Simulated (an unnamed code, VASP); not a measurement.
## CaF2 (Fluorite) in two plane-wave programs

One calculation is typed for both programs; each brings its own data sets and cutoff. How far apart do they land? The cell is taken from a series of VASP runs on this material, whose earlier steps may have relaxed, scaled or displaced it; both programs get it as it stands.

Main program and level: unnamed code; plane waves, with VASP 6.6.1 beside it; relaxation of cell and atoms at LDA and relaxation of cell and atoms at PBEsol with D3(BJ).

## (1) The starting structure

It takes space group Fm-3m (No. 225, cubic). The conventional cell has a = 5.337 Å, b = 5.337 Å, c = 5.337 Å, α = 90.00°, β = 90.00°, γ = 90.00°. Nearest to Ca lie 8 F at 2.31 Å. Nearest to F lie 4 Ca at 2.31 Å. Farther neighbours and most contacts between anions are not listed.

As a file:

```cif
data_structure
_symmetry_space_group_name_H-M 'P 1'
_symmetry_Int_Tables_number 1
_cell_length_a 3.7740
_cell_length_b 3.7740
_cell_length_c 3.7740
_cell_angle_alpha 60.000
_cell_angle_beta 60.000
_cell_angle_gamma 60.000
_cell_volume 38.01
loop_
_atom_site_label
_atom_site_type_symbol
_atom_site_fract_x
_atom_site_fract_y
_atom_site_fract_z
_atom_site_occupancy
Ca1 Ca 0.00000 0.00000 0.00000 1
F2 F 0.75000 0.75000 0.75000 1
F3 F 0.25000 0.25000 0.25000 1
```

## (2) the unnamed code: relaxation of cell and atoms, LDA

The unnamed code runs on its default PAW (the set named soft_2) files.

The relaxed volume is the usual yardstick between codes: its relative difference is about their pressure difference at one cell divided by the bulk modulus.

input.yaml

```yaml
crystal:
  lattice:
    - [0.0, 2.6686038435, 2.6686038435]
    - [2.6686038435, 0.0, 2.6686038435]
    - [2.6686038435, 2.6686038435, 0.0]
  atoms:
    - { symbol: Ca, position: [0.0, 0.0, 0.0] }
    - { symbol: F, position: [0.75, 0.75, 0.75] }
    - { symbol: F, position: [0.25, 0.25, 0.25] }
hamiltonian:
  xc: lda
  pseudopotentials: { kind: paw }
kpoints:
  mp_grid: { grid: [10, 10, 10] }
scf:
  occupations: { method: gaussian, width: 0.03 }
relax:
  f_tol: 0.01
  max_steps: 60
  cell: { stress_tol: 0.05 }
output:
  forces: true
  stress: true
  write_density: true
  write_potential: true
  elf: true
  volumetric_format: npy
```

The run is started by

```console
> dft run input.yaml --threads 4 --pin off --max-ram 9216MiB --backend cpu --events-out ev --progress --plain --runs-dir out
```

Numbers of over 12 decimals in the logs are rounded to 6 here.

Output:

```text
Engine: dft, x86_64-unknown-linux-gnu
Pseudopotentials: kind: paw
Pseudopotential: Ca, paw, valence charge 10, recommended cutoff 420 eV (normal), Ca.paw
Pseudopotential: F, paw, valence charge 7, recommended cutoff 420 eV (normal), F.paw
Functional definition: SPW92
  exchange = slater_x
  correlation = pw_c
Crystal: 3 atoms, lattice volume = 38.009 Å³
Basis set: ecut = 420 eV, 725 PW (Γ)
Bands: 16, of which v1, the nominal top of the filled ones, is band 12 counted from 1 (11 counted from 0)
Symmetry: 48 space group operations
Space group: Fm-3m (ITA 225), of the structure as read, at distance tolerance 3.4e-5 Å
k-points: 47 of 1000
Non-local potential: Ca, projectors of the file, l = 0: 3, l = 1: 2, l = 2: 2
Non-local potential: F, projectors of the file, l = 0: 2, l = 1: 2, l = 2: 1
PAW form: soft (Blöchl's): semilocal exchange-correlation on the pseudo side does not see the compensation charge
PAW frozen core: Ca, regenerated for the run's functional, and the local potential with it (the file was generated under x = pbe(κ = 0.804, μ = 0.219515), c = pbe(β = 0.066725))
PAW frozen core: F, regenerated for the run's functional, and the local potential with it (the file was generated under x = pbe(κ = 0.804, μ = 0.219515), c = pbe(β = 0.066725))
PAW one-centre angular grid: Ca, 110 points (default); XC on 64 Gauss nodes
PAW one-centre angular grid: F, 110 points (default); XC on 64 Gauss nodes
Initial density: superposition of atomic densities (neutral atoms: chi_scale 0, normalization atom), corrected by the library's trained network
Initial wavefunctions: pseudopotential atomic-orbital guess
Functional: x = slater, c = lda
SCF iter   1: F=—  HF=-3366.688033 eV  |F-HF|=—  |Δ(HF+E_count)|=         —  Δρ=1.96e-2  dr2=1.03e-1  ethr=1.77e-3  ⟨swp⟩=6.7  Hψ=4684  notcnv=0
preconditioner: auto → none  [insulator: Δε(μ)=7.067 eV  Ē_g=18.349 eV  σ=0.030 eV  W_gap=1.00  n_scr=14 (ndim 8)  ℏωp=28.3 eV  f_vac=0.104  D(μ)=0.00/eV (n_scr^D=0)  ε∞_Penn≈3.4]
SCF iter   2: F=—  HF=-3366.661486 eV  |F-HF|=—  |Δ(HF+E_count)|=   2.65e-2  Δρ=1.02e-2  dr2=1.87e-2  ethr=4.31e-4  ⟨swp⟩=2.0  Hψ=1781  notcnv=0
SCF iter   3: F=—  HF=-3366.655444 eV  |F-HF|=—  |Δ(HF+E_count)|=   6.04e-3  Δρ=2.03e-3  dr2=7.99e-4  ethr=7.79e-5  ⟨swp⟩=2.0  Hψ=1267  notcnv=0
SCF iter   4: F=—  HF=-3366.655202 eV  |F-HF|=—  |Δ(HF+E_count)|=   2.42e-4  Δρ=4.82e-4  dr2=2.38e-5  ethr=3.33e-6  ⟨swp⟩=2.6  Hψ=1288  notcnv=0
SCF iter   5: F=—  HF=-3366.655195 eV  |F-HF|=—  |Δ(HF+E_count)|=   7.24e-6  Δρ=3.36e-5  dr2=1.74e-7  ethr=9.90e-8  ⟨swp⟩=2.2  Hψ=1110  notcnv=0
SCF iter   6: F=-3366.655195 eV  HF=-3366.655195 eV  |F-HF|=2.94e-9  |Δ(HF+E_count)|=   7.62e-9  Δρ=3.69e-6  dr2=3.54e-9  ethr=4.17e-10  ⟨swp⟩=7.8  Hψ=4114  notcnv=0
SCF 1 converged in 6 iterations: F = -3366.655195 eV  dr2 = 3.54e-9
  greatest PAW one-centre occupation: 0.996 electrons in one spin orbital (limit 2), on the Ca atom at site 0 (counted from 0), in its partial waves of l = 0
relax step   1: F+E_penalty+E_count = -3366.65519485 eV  Δ(F+E_penalty+E_count) = +0.000e0 eV  max|allowed force component| = 2.313e-18 eV/Å  Δτ_max = 0.0000 Å  P = -0.637 GPa  Ω = 38.009 Å³  (6 SCF iters, dr2 threshold 1.00e-7 eV, accepted)
[...]
relax step   2: F+E_penalty+E_count = -3366.65665799 eV  Δ(F+E_penalty+E_count) = -1.463e-3 eV  max|allowed force component| = 2.737e-17 eV/Å  Δτ_max = 0.0000 Å  P = -0.097 GPa  Ω = 37.822 Å³  energy of the carried Pulay correction = +1.035e-3 eV  (4 SCF iters, dr2 threshold 3.00e-7 eV, accepted)
[...]
relax step   3: F+E_penalty+E_count = -3366.65685256 eV  Δ(F+E_penalty+E_count) = -1.946e-4 eV  max|allowed force component| = 3.720e-17 eV/Å  Δτ_max = 0.0000 Å  P = +0.001 GPa  Ω = 37.789 Å³  energy of the carried Pulay correction = +1.220e-3 eV  (4 SCF iters, dr2 threshold 2.33e-8 eV, accepted)
[...]
relax step   4: F+E_penalty+E_count = -3366.65579133 eV  Δ(F+E_penalty+E_count) = +1.061e-3 eV  max|allowed force component| = 5.744e-17 eV/Å  Δτ_max = 0.0000 Å  P = -0.057 GPa  Ω = 37.789 Å³  stress off target by 5.68e-2 GPa  SCF on the basis re-selected at this cell (its energy is not comparable with the rows above)  (5 SCF iters)
[...]
relax step   5: F+E_penalty+E_count = -3366.65590103 eV  Δ(F+E_penalty+E_count) = -1.097e-4 eV  max|allowed force component| = 4.356e-17 eV/Å  Δτ_max = 0.0000 Å  P = -0.003 GPa  Ω = 37.770 Å³  energy of the carried Pulay correction = +1.061e-4 eV  (4 SCF iters, dr2 threshold 8.06e-9 eV, accepted)
[...]
relax step   6: F+E_penalty+E_count = -3366.65579146 eV  Δ(F+E_penalty+E_count) = +1.096e-4 eV  max|allowed force component| = 3.893e-17 eV/Å  Δτ_max = 0.0000 Å  P = -0.005 GPa  Ω = 37.770 Å³  stress off target by 5.48e-3 GPa  SCF on the basis re-selected at this cell (its energy is not comparable with the rows above)  (5 SCF iters)
basis re-selected at this cell: Δ(F+E_penalty+E_count) = +1.096e-4 eV, ΔP = -0.003 GPa vs the last step (what re-selecting the basis moved, of the pressure what is left beyond the Pulay correction that the steps carried, after the strain that the cell walked since its last selection, with what the two solves' SCF thresholds leave and, on support functions, any second-order correction that the steps lacked; it is no m [...]
SCF converged after 5 iterations
Free energy (F): -3366.655791 eV
Harris-Foulkes:  -3366.655791 eV  (|F-HF|=4.55e-13)
Internal energy: -3366.655791 eV  (E = F + TS)
E sigma→0 (E₀):  -3366.655791 eV
Fermi energy:    7.344845 eV
--- Per-component energies (eV) ---
  E_band       = -173.910875
  E_kinetic    = 691.841954
  E_local      = -1725.567379  (includes V_loc(G=0)·N_el)
  E_nonlocal   = 218.430986
  E_hartree    = 608.368936
  E_xc         = -293.506552
  E_vxc        = -374.965251  (∫ρ·V_xc dr)
  E_paw        = -1191.635701  (= ΣΔE_a)
  E_vpaw       = -200.393144  (= ΣTr[D̂ρ^β])
  E_aug_tail   = 0.004083  (compensation charges beyond the density's cutoff)
  E_ewald      = -1675.101787
  E_core_change = 0.509669  (= ΣΔE_core)
  E_smearing   = -0.000000  (= −TS)
  E_closure    = 0.000000  (closes the sum)
  Σ components = -3366.655791   (vs F -3366.655791, Δ=0.00e0)
--- Forces (eV/Å), atoms counted from 1 ---
  atom   1  Ca     0.00000000    -0.00000000    -0.00000000
  atom   2  F     -0.00000000    -0.00000000    -0.00000000
  atom   3  F      0.00000000     0.00000000     0.00000000
  max |Σ_I F_I| component: 6.94e-18 eV/Å
--- Stress (GPa, compression-positive) ---
       -0.005477      -0.000000      -0.000000
        0.000000      -0.005477      -0.000000
        0.000000       0.000000      -0.005477
  P = ⅓ Tr σ = -0.0055 GPa (-0.055 kbar)
--- Band table (eV; the first three rows and the last of 47) ---
  k-point 0: bands = [... 8 lower, 1.2407, 3.3832, 3.3832, 3.3832, 11.0354, 12.9776, 12.9776, 15.4573]
  k-point 1: bands = [... 8 lower, 1.3439, 3.2467, 3.3300, 3.3300, 11.3107, 13.0050, 13.0050, 15.3416]
  k-point 2: bands = [... 8 lower, 1.6095, 2.9274, 3.1883, 3.1883, 11.9874, 13.0747, 13.0747, 15.1040]
  k-point 46: bands = [... 8 lower, 2.3064, 2.7250, 3.3175, 3.5642, 12.0515, 13.7212, 13.8100, 14.1825]
--- Relaxed structure (4 steps of the walk, 4 accepted, 2 SCFs on fresh bases) ---
  F+E_penalty+E_count = -3366.65579146 eV   max|allowed force component| = 3.893e-17 eV/Å   (the final SCF, on the basis selected at the relaxed cell)
  cell:  # Å, volume = 37.7695 Å³
    - [0, 2.662996, 2.662996]
    - [2.662996, 0, 2.662996]
    - [2.662996, 2.662996, 0]
  atoms:
    - { symbol: Ca, position: [0, 0, 0] }
    - { symbol: F, position: [0.750000, 0.750000, 0.750000] }
    - { symbol: F, position: [0.250000, 0.250000, 0.250000] }
```

Wall time 1.3 s (4 threads of AMD EPYC 9B45 (Zen 5), shared host); peak memory 0.38 GiB; 3.8 s of CPU time.

## (3) VASP: relaxation of cell and atoms, LDA

The same cell, functional (in two slightly different forms), mesh and smearing now go to VASP, with its own data sets and cutoff.

Lines of VASP's logs that name or quote its potential files are left out.

INCAR

```
SYSTEM = CaF2
PREC = Accurate
ENCUT = 520
EDIFF = 1E-07
NELM = 100
ISMEAR = 0
SIGMA = 0.03
LREAL = .FALSE.
ALGO = Normal
GGA = CA
NBANDS = 18
LORBIT = 11
LWAVE = .FALSE.
LCHARG = .FALSE.
KPAR = 4
IBRION = 2
NSW = 50
ISIF = 3
EDIFFG = -0.002
```

POSCAR

```
CaF2
1.0
    0.0000000000      2.6686038435      2.6686038435
    2.6686038435      0.0000000000      2.6686038435
    2.6686038435      2.6686038435      0.0000000000
Ca F
1 2
Direct
    0.0000000000      0.0000000000      0.0000000000
    0.7500000000      0.7500000000      0.7500000000
    0.2500000000      0.2500000000      0.2500000000
```

KPOINTS

```
Automatic mesh
0
Gamma
10 10 10
0 0 0
```

The projector-augmented-wave data sets are Ca_sv and F (LDA family, release 64).

The run is started by

```console
> mpirun -np 4 vasp_std
```

Output:

```text
[banner, memory and clock lines left out]
running    4 mpi-ranks, on    1 nodes
 distrk:  each k-point on    1 cores,    4 groups
 distr:  one band on    1 cores,    1 groups

 POSCAR found type information on POSCAR CaF
 POSCAR found :  2 types and       3 ions
 LDA part: xc-table for (Slater(with rela. corr.)+CA(PZ))
 , standard interpolation
 POSCAR, INCAR and KPOINTS ok, starting setup
 FFT: planning ... GRIDC
 FFT: planning ... GRID_SOFT
 FFT: planning ... GRID
 WAVECAR not read
 entering main loop
       N       E                     dE             d eps       ncg     rms          rms(c)
DAV:   1     0.212578464947E+03    0.21258E+03   -0.13757E+04  1692   0.137E+03
DAV:   2    -0.960207429187E+01   -0.22218E+03   -0.21615E+03  2084   0.361E+02
DAV:   3    -0.199263880389E+02   -0.10324E+02   -0.10297E+02  1794   0.838E+01
DAV:   4    -0.202845136965E+02   -0.35813E+00   -0.35773E+00  2862   0.127E+01
DAV:   5    -0.202874091055E+02   -0.28954E-02   -0.28953E-02  1862   0.115E+00    0.770E+00
DAV:   6    -0.190688280880E+02    0.12186E+01   -0.53109E+00  1730   0.164E+01    0.303E+00
DAV:   7    -0.190268502079E+02    0.41978E-01   -0.15551E-01  1976   0.373E+00    0.165E+00
DAV:   8    -0.190066348290E+02    0.20215E-01   -0.31031E-02  2098   0.195E+00    0.168E-01
DAV:   9    -0.190070618452E+02   -0.42702E-03   -0.42872E-03  2360   0.505E-01    0.112E-01
DAV:  10    -0.190072005144E+02   -0.13867E-03   -0.37307E-04  1910   0.167E-01    0.217E-02
DAV:  11    -0.190072064039E+02   -0.58895E-05   -0.23136E-05  1978   0.523E-02    0.943E-03
DAV:  12    -0.190072057133E+02    0.69058E-06   -0.78609E-06  2680   0.265E-02    0.323E-03
DAV:  13    -0.190072058294E+02   -0.11609E-06   -0.12793E-06  1884   0.110E-02    0.229E-03
DAV:  14    -0.190072057455E+02    0.83919E-07   -0.44650E-07  1768   0.488E-03
   1 F= -.19007206E+02 E0= -.19007206E+02  d E =-.190072E+02
 curvature:   0.00 expect dE= 0.000E+00 dE for cont linesearch  0.000E+00
 trial: gam= 0.00000 g(F)=  0.709E-46 g(S)=  0.267E-05 ort = 0.000E+00 (trialstep = 0.100E+01)
 search vector abs. value=  0.267E-05
 bond charge predicted
       N       E                     dE             d eps       ncg     rms          rms(c)
DAV:   1    -0.190072358241E+02   -0.29995E-04   -0.64056E-04  1950   0.241E-01    0.411E-02
DAV:   2    -0.190072096924E+02    0.26132E-04   -0.11654E-04  1836   0.840E-02    0.107E-02
DAV:   3    -0.190072070213E+02    0.26711E-05   -0.52524E-06  2388   0.270E-02    0.441E-03
DAV:   4    -0.190072066582E+02    0.36313E-06   -0.27545E-06  2624   0.122E-02    0.157E-03
DAV:   5    -0.190072066659E+02   -0.77807E-08   -0.36304E-08  1092   0.187E-03
   2 F= -.19007207E+02 E0= -.19007207E+02  d E =-.920478E-06
 trial-energy change:   -0.000001  1 .order   -0.000001   -0.000003   -0.000000
 step:   1.0321(harm=  1.0321)  dis= 0.00000  next Energy=   -19.007207 (dE=-0.138E-05)
 reached required accuracy - stopping structural energy minimisation
```

OUTCAR, selected parts (step 3):

```text
ion  position               nearest neighbor table
   1  0.000  0.000  0.000-   2 2.31   3 2.31   2 2.31   2 2.31   2 2.31   3 2.31   3 2.31   3 2.31

  LATTYP: Found a face centered cubic cell.
 ALAT       =     5.3372076870

 Subroutine GETGRP returns: Found 48 space group operations
 (whereof 48 operations were pure point group operations)

The static configuration has the point symmetry O_h .

 Found     47 irreducible k-points:

   k-points           NKPTS =     47   k-points in BZ     NKDIM =     47   number of bands    NBANDS=     18

   dimension x,y,z NGX =    28 NGY =   28 NGZ =   28
   dimension x,y,z NGXF=    56 NGYF=   56 NGZF=   56

   ENCUT  =  520.0 eV  38.22 Ry    6.18 a.u.   7.02  7.02  7.02*2*pi/ulx,y,z

   NELECT =      24.0000    total number of electrons

 k-points in reciprocal lattice and weights: Automatic mesh
   0.00000000  0.00000000  0.00000000       0.001
   0.10000000  0.00000000  0.00000000       0.008
   0.20000000  0.00000000  0.00000000       0.008
   0.30000000  0.00000000  0.00000000       0.008
   0.40000000  0.00000000  0.00000000       0.008
   0.50000000  0.00000000  0.00000000       0.004
   0.10000000  0.10000000  0.00000000       0.006
   0.20000000  0.10000000  0.00000000       0.024
   0.30000000  0.10000000  0.00000000       0.024
[...]
-0.30000000  0.40000000  0.20000000       0.024
  -0.30000000  0.50000000  0.20000000       0.012

 average (electrostatic) potential at core
       1 -44.9552       2 -76.5023       3 -76.5023

 E-fermi :  -0.6927

 k-point     1 :       0.0000    0.0000    0.0000
  band No.  band energies     occupation
    ...
      8      -3.3691      2.00000
      9      -3.3691      2.00000
     10      -1.2351      2.00000
     11      -1.2351      2.00000
     12      -1.2351      2.00000
     13       6.3556      0.00000
     14       8.3201      0.00000
     15       8.3201      0.00000
     16      10.7883      0.00000
     17      10.7883      0.00000
    ...

 k-point     2 :       0.1000    0.0000    0.0000
  band No.  band energies     occupation
    ...
      8      -3.3163      2.00000
      9      -3.2664      2.00000
     10      -1.3711      2.00000
     11      -1.2880      2.00000
     12      -1.2880      2.00000
     13       6.6307      0.00000
     14       8.3473      0.00000
     15       8.3473      0.00000
     16      10.6721      0.00000
     17      10.7552      0.00000
    ...

 k-point     3 :       0.2000    0.0000    0.0000
  band No.  band energies     occupation
    ...
      8      -3.1717      2.00000
      9      -3.0018      2.00000
     10      -1.6904      2.00000
     11      -1.4288      2.00000
     12      -1.4288      2.00000
     13       7.3081      0.00000
     14       8.4168      0.00000
     15       8.4168      0.00000
     16      10.4345      0.00000
     17      10.6703      0.00000
    ...

  Total       -0.0002314     -0.0002314     -0.0002314      0.0000000      0.0000000      0.0000000
  in kB       -0.0097591     -0.0097591     -0.0097591      0.0000000      0.0000000      0.0000000
  external PRESSURE =      -0.0097591 kB  Pullay stress =       0.0000000 kB

  energy-cutoff  :      520.00
  volume of cell :       37.99
      direct lattice vectors                 reciprocal lattice vectors
     0.000000000  2.668284324  2.668284324    -0.187386327  0.187386327  0.187386327
     2.668284324 -0.000000000  2.668284324     0.187386327 -0.187386327  0.187386327
     2.668284324  2.668284324  0.000000000     0.187386327  0.187386327 -0.187386327

 POSITION                                       TOTAL-FORCE (eV/Angst)
 -----------------------------------------------------------------------------------
      0.00000      2.66828      2.66828        -0.000000     -0.000000      0.000000
      4.00243      4.00243      4.00243        -0.000000     -0.000000     -0.000000
      1.33414      1.33414      1.33414         0.000000      0.000000     -0.000000
 -----------------------------------------------------------------------------------
    total drift:                               -0.000000     -0.000000      0.000000

  FREE ENERGIE OF THE ION-ELECTRON SYSTEM (eV)
  ---------------------------------------------------
  free  energy   TOTEN  =       -19.0072066659 eV

  energy  without entropy=      -19.0072066659  energy(sigma->0) =      -19.00720667

 reached required accuracy - stopping structural energy minimisation

 total charge
# of ion       s       p       d       tot
------------------------------------------
    1        2.026   5.873   0.259   8.158
    2        1.725   4.376   0.000   6.101
    3        1.725   4.376   0.000   6.101
--------------------------------------------------
tot          5.477  14.625   0.259  20.361

[... 3 further parts left out ...]
```

CONTCAR:

```
CaF2
   1.00000000000000
     0.0000000000000000    2.6682843243560046    2.6682843243560046
     2.6682843243560046   -0.0000000000000000    2.6682843243560046
     2.6682843243560046    2.6682843243560046    0.0000000000000000
  Ca              F
     1     2
Direct
     1.0000000000000000    0.0000000000000000    0.0000000000000000
     0.7500000000000000    0.7500000000000000    0.7500000000000000
     0.2500000000000000    0.2500000000000000    0.2500000000000000
```

## (4) Comparison

Known differences besides the potentials themselves: the two LDA forms differ slightly; both relaxations stop at a tolerance, which leaves soft axes loose, and VASP keeps its plane-wave basis; the cutoff is 420 eV in the unnamed code and 520 eV in VASP; VASP's log shows a relativistic correction to its local exchange, the unnamed code's none; the unnamed code adds a Pulay correction to the stress that steers its cell, VASP none. Total energies have different zeros and are not compared.

Compared:

```
                                         quantity  unnamed  VASP  difference
                                      volume (Å³)   37.77  37.99     -0.59 %
edge a after relaxation, in the typed setting (Å)   3.766  3.773     -0.20 %
```

The walks stopped with -0.01 GPa left in the unnamed code and 0.00 GPa in VASP; each walk ends within a tolerance, so the volume difference is uncertain by about these residues over the bulk modulus, most in soft cells.

[end of part 1 of 2]

[Lines on the potential files, build, host, timing and source positions are cut from VASP's logs without a mark.]

[Logs are printed without paths, hosts, clocks, repeated set-up lines and the standing remarks that a program may print on its own settings, such as how far it seeks lower states.]

[Hosts, paths, dates, database ids (printed as entryN), source tags and the programs' standing remarks are cut or masked in the printed files.]
